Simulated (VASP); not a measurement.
# In2Bi (P6_3/mmc) in VASP: relaxation of cell and atoms with PBEsol

Aim: the relaxation of cell and atoms of In2Bi with PBEsol.

Program: VASP 6.6.1. These are calculated values, not measurements. Logs are shortened: lines on timing, memory, paths and dates and some standing lists are left out, and cuts for length are marked.

**1. The cell of the first run**

It takes space group P6_3/mmc (No. 194, hexagonal). The conventional cell has a = 5.536 Å, b = 5.536 Å, c = 6.743 Å, α = 90.00°, β = 90.00°, γ = 120.00°. In (site symmetry -3m) has 8 In at 3.37 to 3.61 Å and 6 Bi at 3.61 Å within 4.4 Å. In (site symmetry -6m2) has 5 Bi at 3.20 to 3.37 Å and 6 In at 3.61 Å within 4.2 Å. Bi (site symmetry -6m2) has 11 In at 3.20 to 3.61 Å within 4.2 Å.

**2. Relaxation of cell and atoms, PBEsol**

INCAR

```
SYSTEM = In2Bi
ALGO = Normal ; EDIFF = 1E-6
EDIFFG = -0.005 ; ENCUT = 600
GGA = PS ; IBRION = 2
ISIF = 3 ; ISMEAR = 0
LASPH = .True. ; LCHARG = .False.
LREAL = .False. ; LWAVE = .False.
NELM = 100 ; NSW = 70
PREC = Accurate ; SIGMA = 0.1
```

KPOINTS

```
k-points
0
Gamma
  9 9 6
  0 0 0
```

POSCAR

```
In2Bi
1.0
    5.5359043246      0.0000000000      0.0000000000
   -2.7679521623      4.7942337780      0.0000000000
    0.0000000000      0.0000000000      6.7431479410
In Bi
4 2
Direct
    0.0000000000      0.0000000000      0.0000000000
    0.0000000000      0.0000000000      0.5000000000
    0.3333333333      0.6666666667      0.7500000000
    0.6666666667      0.3333333333      0.2500000000
    0.3333333333      0.6666666667      0.2500000000
    0.6666666667      0.3333333333      0.7500000000
```

Potentials or basis: VASP PAW PBE potentials, release 64 (In_d, Bi_d).

Started as:

```sh
$ cat potpaw_PBE.64/In_d/POTCAR potpaw_PBE.64/Bi_d/POTCAR > POTCAR
$ mpirun -np 1 vasp_std > vasp.out
```

OUTCAR:

```text
SYSTEM = In2Bi
   EDIFF = 1E-6
   EDIFFG = -0.005
   ENCUT = 600
   GGA = PS
   IBRION = 2
   ISIF = 3
   ISMEAR = 0
   LASPH = .True.
   LREAL = .False.
   NELM = 100
   NSW = 70
   PREC = Accurate

 ion  position               nearest neighbor table
   1  0.000  0.000  0.000-   2 3.37   2 3.37   4 3.61   5 3.61   6 3.61   3 3.61   3 3.61   5 3.61
                             4 3.61   6 3.61   4 3.61   6 3.61   3 3.61   5 3.61
   2  0.000  0.000  0.500-   1 3.37   1 3.37   4 3.61   5 3.61   6 3.61   3 3.61   3 3.61   5 3.61
                             4 3.61   6 3.61   4 3.61   6 3.61   3 3.61   5 3.61
   3  0.333  0.667  0.750-   6 3.20   6 3.20   6 3.20   5 3.37   5 3.37   1 3.61   2 3.61   2 3.61
                             1 3.61   2 3.61   1 3.61
   4  0.667  0.333  0.250-   5 3.20   5 3.20   5 3.20   6 3.37   6 3.37   1 3.61   2 3.61   1 3.61
                             2 3.61   1 3.61   2 3.61
   5  0.333  0.667  0.250-   4 3.20   4 3.20   4 3.20   3 3.37   3 3.37   1 3.61   2 3.61   2 3.61
                             1 3.61   2 3.61   1 3.61
   6  0.667  0.333  0.750-   3 3.20   3 3.20   3 3.20   4 3.37   4 3.37   1 3.61   2 3.61   1 3.61
                             2 3.61   1 3.61   2 3.61

  LATTYP: Found a hexagonal cell.
 ALAT       =     5.5359043246
 C/A-ratio  =     1.2180752314

  Lattice vectors:

 A1 = (   5.5359043246,   0.0000000000,   0.0000000000)
 A2 = (  -2.7679521623,   4.7942337780,   0.0000000000)
 A3 = (   0.0000000000,   0.0000000000,   6.7431479410)

Analysis of symmetry for initial positions (statically):
=====================================================================
 Subroutine PRICEL returns:
 Original cell was already a primitive cell.

 Routine SETGRP: Setting up the symmetry group for a
 hexagonal supercell.

 Subroutine GETGRP returns: Found 24 space group operations
 (whereof 12 operations were pure point group operations)
 out of a pool of 24 trial point group operations.

The static configuration has the point symmetry D_3d.
 The point group associated with its full space group is D_6h.

Analysis of symmetry for dynamics (positions and initial velocities):
=====================================================================
 Subroutine PRICEL returns:
 Original cell was already a primitive cell.

 Routine SETGRP: Setting up the symmetry group for a
 hexagonal supercell.

 Subroutine GETGRP returns: Found 24 space group operations
 (whereof 12 operations were pure point group operations)
 out of a pool of 24 trial point group operations.

The dynamic configuration has the point symmetry D_3d.
 The point group associated with its full space group is D_6h.

 Subroutine INISYM returns: Found 24 space group operations
 (whereof 12 operations are pure point group operations),
 and found     1 'primitive' translations

----------------------------------------------------------------------------------------

                                     Primitive cell

  volume of cell :     178.9660

  direct lattice vectors                    reciprocal lattice vectors
     5.535904325  0.000000000  0.000000000     0.180638960  0.104291952  0.000000000
    -2.767952162  4.794233778  0.000000000     0.000000000  0.208583904  0.000000000
     0.000000000  0.000000000  6.743147941     0.000000000  0.000000000  0.148298689

  length of vectors
     5.535904325  5.535904325  6.743147941     0.208583904  0.208583904  0.148298689

  position of ions in fractional coordinates (direct lattice)
     0.000000000  0.000000000  0.000000000
     0.000000000  0.000000000  0.500000000
     0.333333333  0.666666667  0.750000000
     0.666666667  0.333333333  0.250000000
     0.333333333  0.666666667  0.250000000
     0.666666667  0.333333333  0.750000000

  ion indices of the primitive-cell ions
   primitive index   ion index
                 1           1
                 2           2
                 3           3
                 4           4
                 5           5
                 6           6

----------------------------------------------------------------------------------------

 KPOINTS: k-points

Automatic generation of k-mesh.
 Grid dimensions read from file:
 generate k-points for:    9    9    6

 Generating k-lattice:

  Cartesian coordinates                     Fractional coordinates (reciprocal lattice)
     0.020070996  0.011587995  0.000000000     0.111111111  0.000000000  0.000000000
     0.000000000  0.023175989  0.000000000     0.000000000  0.111111111  0.000000000
     0.000000000  0.000000000  0.024716448     0.000000000  0.000000000  0.166666667

  Length of vectors
     0.023175989  0.023175989  0.024716448

  Shift w.r.t. Gamma in fractional coordinates (k-lattice)
     0.000000000  0.000000000  0.000000000

 Subroutine IBZKPT returns following result:
 ===========================================

 Found     48 irreducible k-points:

 Following reciprocal coordinates:
            Coordinates               Weight
  0.000000  0.000000  0.000000      1.000000
  0.111111 -0.000000  0.000000      6.000000
  0.222222  0.000000  0.000000      6.000000
  0.333333  0.000000  0.000000      6.000000
  0.444444  0.000000  0.000000      6.000000
  0.111111  0.111111  0.000000      6.000000
[... 16 lines left out ...]
  0.333333  0.222222  0.166667     24.000000
  0.333333  0.333333  0.166667      4.000000
 [... further k-points ...]
   k-points           NKPTS =     48   k-points in BZ     NKDIM =     48   number of bands    NBANDS=     49
   number of dos      NEDOS =    301   number of ions     NIONS =      6
   total plane-waves  NPLWV = 124416
   dimension x,y,z NGX =    48 NGY =   48 NGZ =   54
   dimension x,y,z NGXF=    96 NGYF=   96 NGZF=  108
   ions per type =               4   2
   NGX,Y,Z   is equivalent  to a cutoff of  14.41, 14.41, 13.31 a.u.
   NGXF,Y,Z  is equivalent  to a cutoff of  28.83, 28.83, 26.63 a.u.
 SYSTEM =  In2Bi
   PREC   = accura    normal or accurate (medium, high low for compatibility)
   ISTART =      0    job   : 0-new  1-cont  2-samecut
   ICHARG =      2    charge: 1-file 2-atom 10-const
   ISPIN  =      1    spin polarized calculation?
   LNONCOLLINEAR =      F non collinear calculations
   LSORBIT =      F    spin-orbit coupling
   LASPH  =      T    aspherical Exc in radial PAW
   ENCUT  =  600.0 eV  44.10 Ry    6.64 a.u.  11.06 11.06 13.47*2*pi/ulx,y,z
   NELM   =    100;   NELMIN=  2; NELMDL= -5     # of ELM steps
   EDIFF  = 0.1E-05   stopping-criterion for ELM
   LREAL  =      F    real-space projection
   EDIFFG = -.5E-02   stopping-criterion for IOM
   NSW    =     70    number of steps for IOM
   IBRION =      2    ionic relax: 0-MD 1-quasi-New 2-CG
   NFREE  =      1    steps in history (QN), initial steepest desc. (CG)
   ISIF   =      3    stress and relaxation
   ISYM   =      2    0-nonsym 1-usesym 2-fastsym
   POTIM  = 0.5000    time-step for ionic-motion
   TEBEG  =    0.0;   TEEND  =   0.0 temperature during run
   PSTRESS=    0.0 pullay stress
   NELECT =      82.0000    total number of electrons
   NUPDOWN=      -1.0000    fix difference up-down
   EMIN   =  10.00;   EMAX   =-10.00  energy-range for DOS
   EFERMI =   0.00;   METHOD = LEGACY
   ISMEAR =     0;   SIGMA  =   0.10  broadening in eV -4-tet -1-fermi 0-gaus
   EFERMI_NEDOS =   21; number of points for ismear=-14 and -15
   IALGO  =     38    algorithm
   IMIX   =      4    mixing-type and parameters
     AMIX     =   0.40;   BMIX     =  1.00
     AMIX_MAG =   1.60;   BMIX_MAG =  1.00
  volume/ion in A,a.u.               =      29.83       201.29
  Fermi-wavevector in a.u.,A,eV,Ry     =   1.262087  2.384999 21.672225  1.592864
  Thomas-Fermi vector in A             =   2.395513
   LORBIT       =      0    0 simple, 1 ext, 2 COOP (PROOUT), +10 PAW based schemes
   GGA     = PS    functional components
   LHFCALC =     F    Hartree Fock is set to
   AEXX    =    0.0000 exact exchange contribution
   IVDW    =     0    specifies the selected vdW correction
   LEPSILON=     F    determine dielectric tensor
   LRPA    =     F    only Hartree local field effects (RPA)
 conjugate gradient relaxation of ions
 non-spin polarized calculation
 Gauss-broadening in eV      SIGMA  =   0.10
  energy-cutoff  :      600.00
  volume of cell :      178.97
 maximum number of plane-waves:      6009
 NGX is ok and might be reduce to    48
   NGX = 23   NGY = 23   NGZ = 27

--------------------------------------- Ionic step        1  -------------------------------------------

 number of electron      82.0000000 magnetization

 Free energy of the ion-electron system (eV)
  ---------------------------------------------------
  ext. energy  EPLUGINS =         0.00000000
  ---------------------------------------------------
  free energy    TOTEN  =       -20.42191079 eV

  energy without entropy =      -20.39783588  energy(sigma->0) =      -20.40987334

------------------------ aborting loop because EDIFF is reached ----------------------------------------

  FORCE on cell =-STRESS in cart. coord.  units (eV):
  Direction    XX          YY          ZZ          XY          YZ          ZX
  --------------------------------------------------------------------------------------
  -------------------------------------------------------------------------------------
  Total       -2.9242641     -2.9242641     -2.8148804      0.0000000      0.0000000     -0.0000000
  in kB      -26.1792198    -26.1792198    -25.1999724      0.0000000      0.0000000     -0.0000000
  external PRESSURE =     -25.8528040 kB  Pullay stress =       0.0000000 kB
[... 101 lines left out ...]
  FREE ENERGIE OF THE ION-ELECTRON SYSTEM (eV)
  ---------------------------------------------------
  free  energy   TOTEN  =       -20.5240162976 eV

  energy  without entropy=      -20.5028277834  energy(sigma->0) =      -20.51342204

[... ionic steps 4 to 7 ...]

--------------------------------------- Ionic step        8  -------------------------------------------

 number of electron      82.0000003 magnetization

------------------------ aborting loop because EDIFF is reached ----------------------------------------
[... 75 lines left out ...]
--------------------------------------- Ionic step       10  -------------------------------------------

 number of electron      82.0000002 magnetization

 Free energy of the ion-electron system (eV)
  ---------------------------------------------------
  ext. energy  EPLUGINS =         0.00000000
  ---------------------------------------------------
  free energy    TOTEN  =       -20.52429136 eV

  energy without entropy =      -20.50306621  energy(sigma->0) =      -20.51367878

 E-fermi :   7.3804     XC(G=0): -10.3900

 val. band max:        7.3697981750   @ k =   0.1111  -0.0000   0.0000
 cond. band min:       7.3893802084   @ k =   0.2222   0.1111   0.1667
 fundamental gap:      0.0195820335
 Fermi energy:         7.3803981307

 k-point     1 :       0.0000    0.0000    0.0000
  band No.  band energies     occupation
      1     -15.1705      2.00000
      2     -15.1705      2.00000
      3     -15.1701      2.00000
      4     -15.1701      2.00000
      5     -15.1412      2.00000
      6     -15.1389      2.00000
[... 1237 lines left out ...]
     48      12.1619      0.00000
     49      12.1619      0.00000

 [... further k-points ...]

------------------------ aborting loop because EDIFF is reached ----------------------------------------

  FORCE on cell =-STRESS in cart. coord.  units (eV):
  Direction    XX          YY          ZZ          XY          YZ          ZX
  --------------------------------------------------------------------------------------
  -------------------------------------------------------------------------------------
  Total       -0.0033577     -0.0033577      0.0087889      0.0000000      0.0000000     -0.0000000
  in kB       -0.0321798     -0.0321798      0.0842321      0.0000000      0.0000000     -0.0000000
  external PRESSURE =       0.0066241 kB  Pullay stress =       0.0000000 kB
[... 21 lines left out ...]
  FREE ENERGIE OF THE ION-ELECTRON SYSTEM (eV)
  ---------------------------------------------------
  free  energy   TOTEN  =       -20.5242913570 eV

  energy  without entropy=      -20.5030662128  energy(sigma->0) =      -20.51367878

 reached required accuracy - stopping structural energy minimisation
```

Run time: 60 min. Hardware: 1 thread of Intel Xeon Platinum 8259CL at 2.50GHz (Skylake/Cascade Lake), shared host; peak memory 0.64 GiB.

Results:

```
Free energy                            : -20.5243 eV
Relaxed volume                         : 27.86 Å³/atom
Relaxed cell                           : a = 5.420 Å, b = 5.420 Å, c = 6.570 Å, α = 90.00°, β = 90.00°, γ = 120.00°
Space group after relaxing (to 0.05 Å) : P6_3/mmc (No. 194)
Energy gained by relaxing              : 17.1 meV/atom
Ionic steps                            : 10
Pressure after relaxing                : 0.0 GPa
Band gap on the k mesh                 : zero (band 41 reaches 8.42 eV, above the bottom of band 42 at 6.62 eV)
```

The path:
```tsv
step	energy change (eV)	largest force (eV/Å)	pressure (GPa)	volume (Å³)
1	0.0000	0.0000	-2.59	178.97
2	-0.1020	0.0000	0.14	166.79
3	-0.1021	0.0000	-0.02	167.29
4	-0.1021	0.0000	0.04	167.06
5	-0.1022	0.0000	-0.02	167.22
6	-0.1023	0.0000	-0.03	167.29
7	-0.1023	0.0000	-0.07	167.41
8	-0.1024	0.0000	-0.05	167.30
9	-0.1023	0.0000	0.01	167.07
10	-0.1024	0.0000	0.00	167.17
```

Final structure:
```
In Bi
1.0
     5.42032    0.00000    0.00000
    -2.71016    4.69414    0.00000
     0.00000    0.00000    6.57032
In Bi
4 2
Direct
  0.00000 0.00000 0.00000
  0.00000 0.00000 0.50000
  0.33333 0.66667 0.75000
  0.66667 0.33333 0.25000
  0.33333 0.66667 0.25000
  0.66667 0.33333 0.75000
```

Caveat: the PAW data sets were made with another functional, which shifts forces and pressure a little; spin-orbit coupling is left out, which moves the levels of the heavy elements.
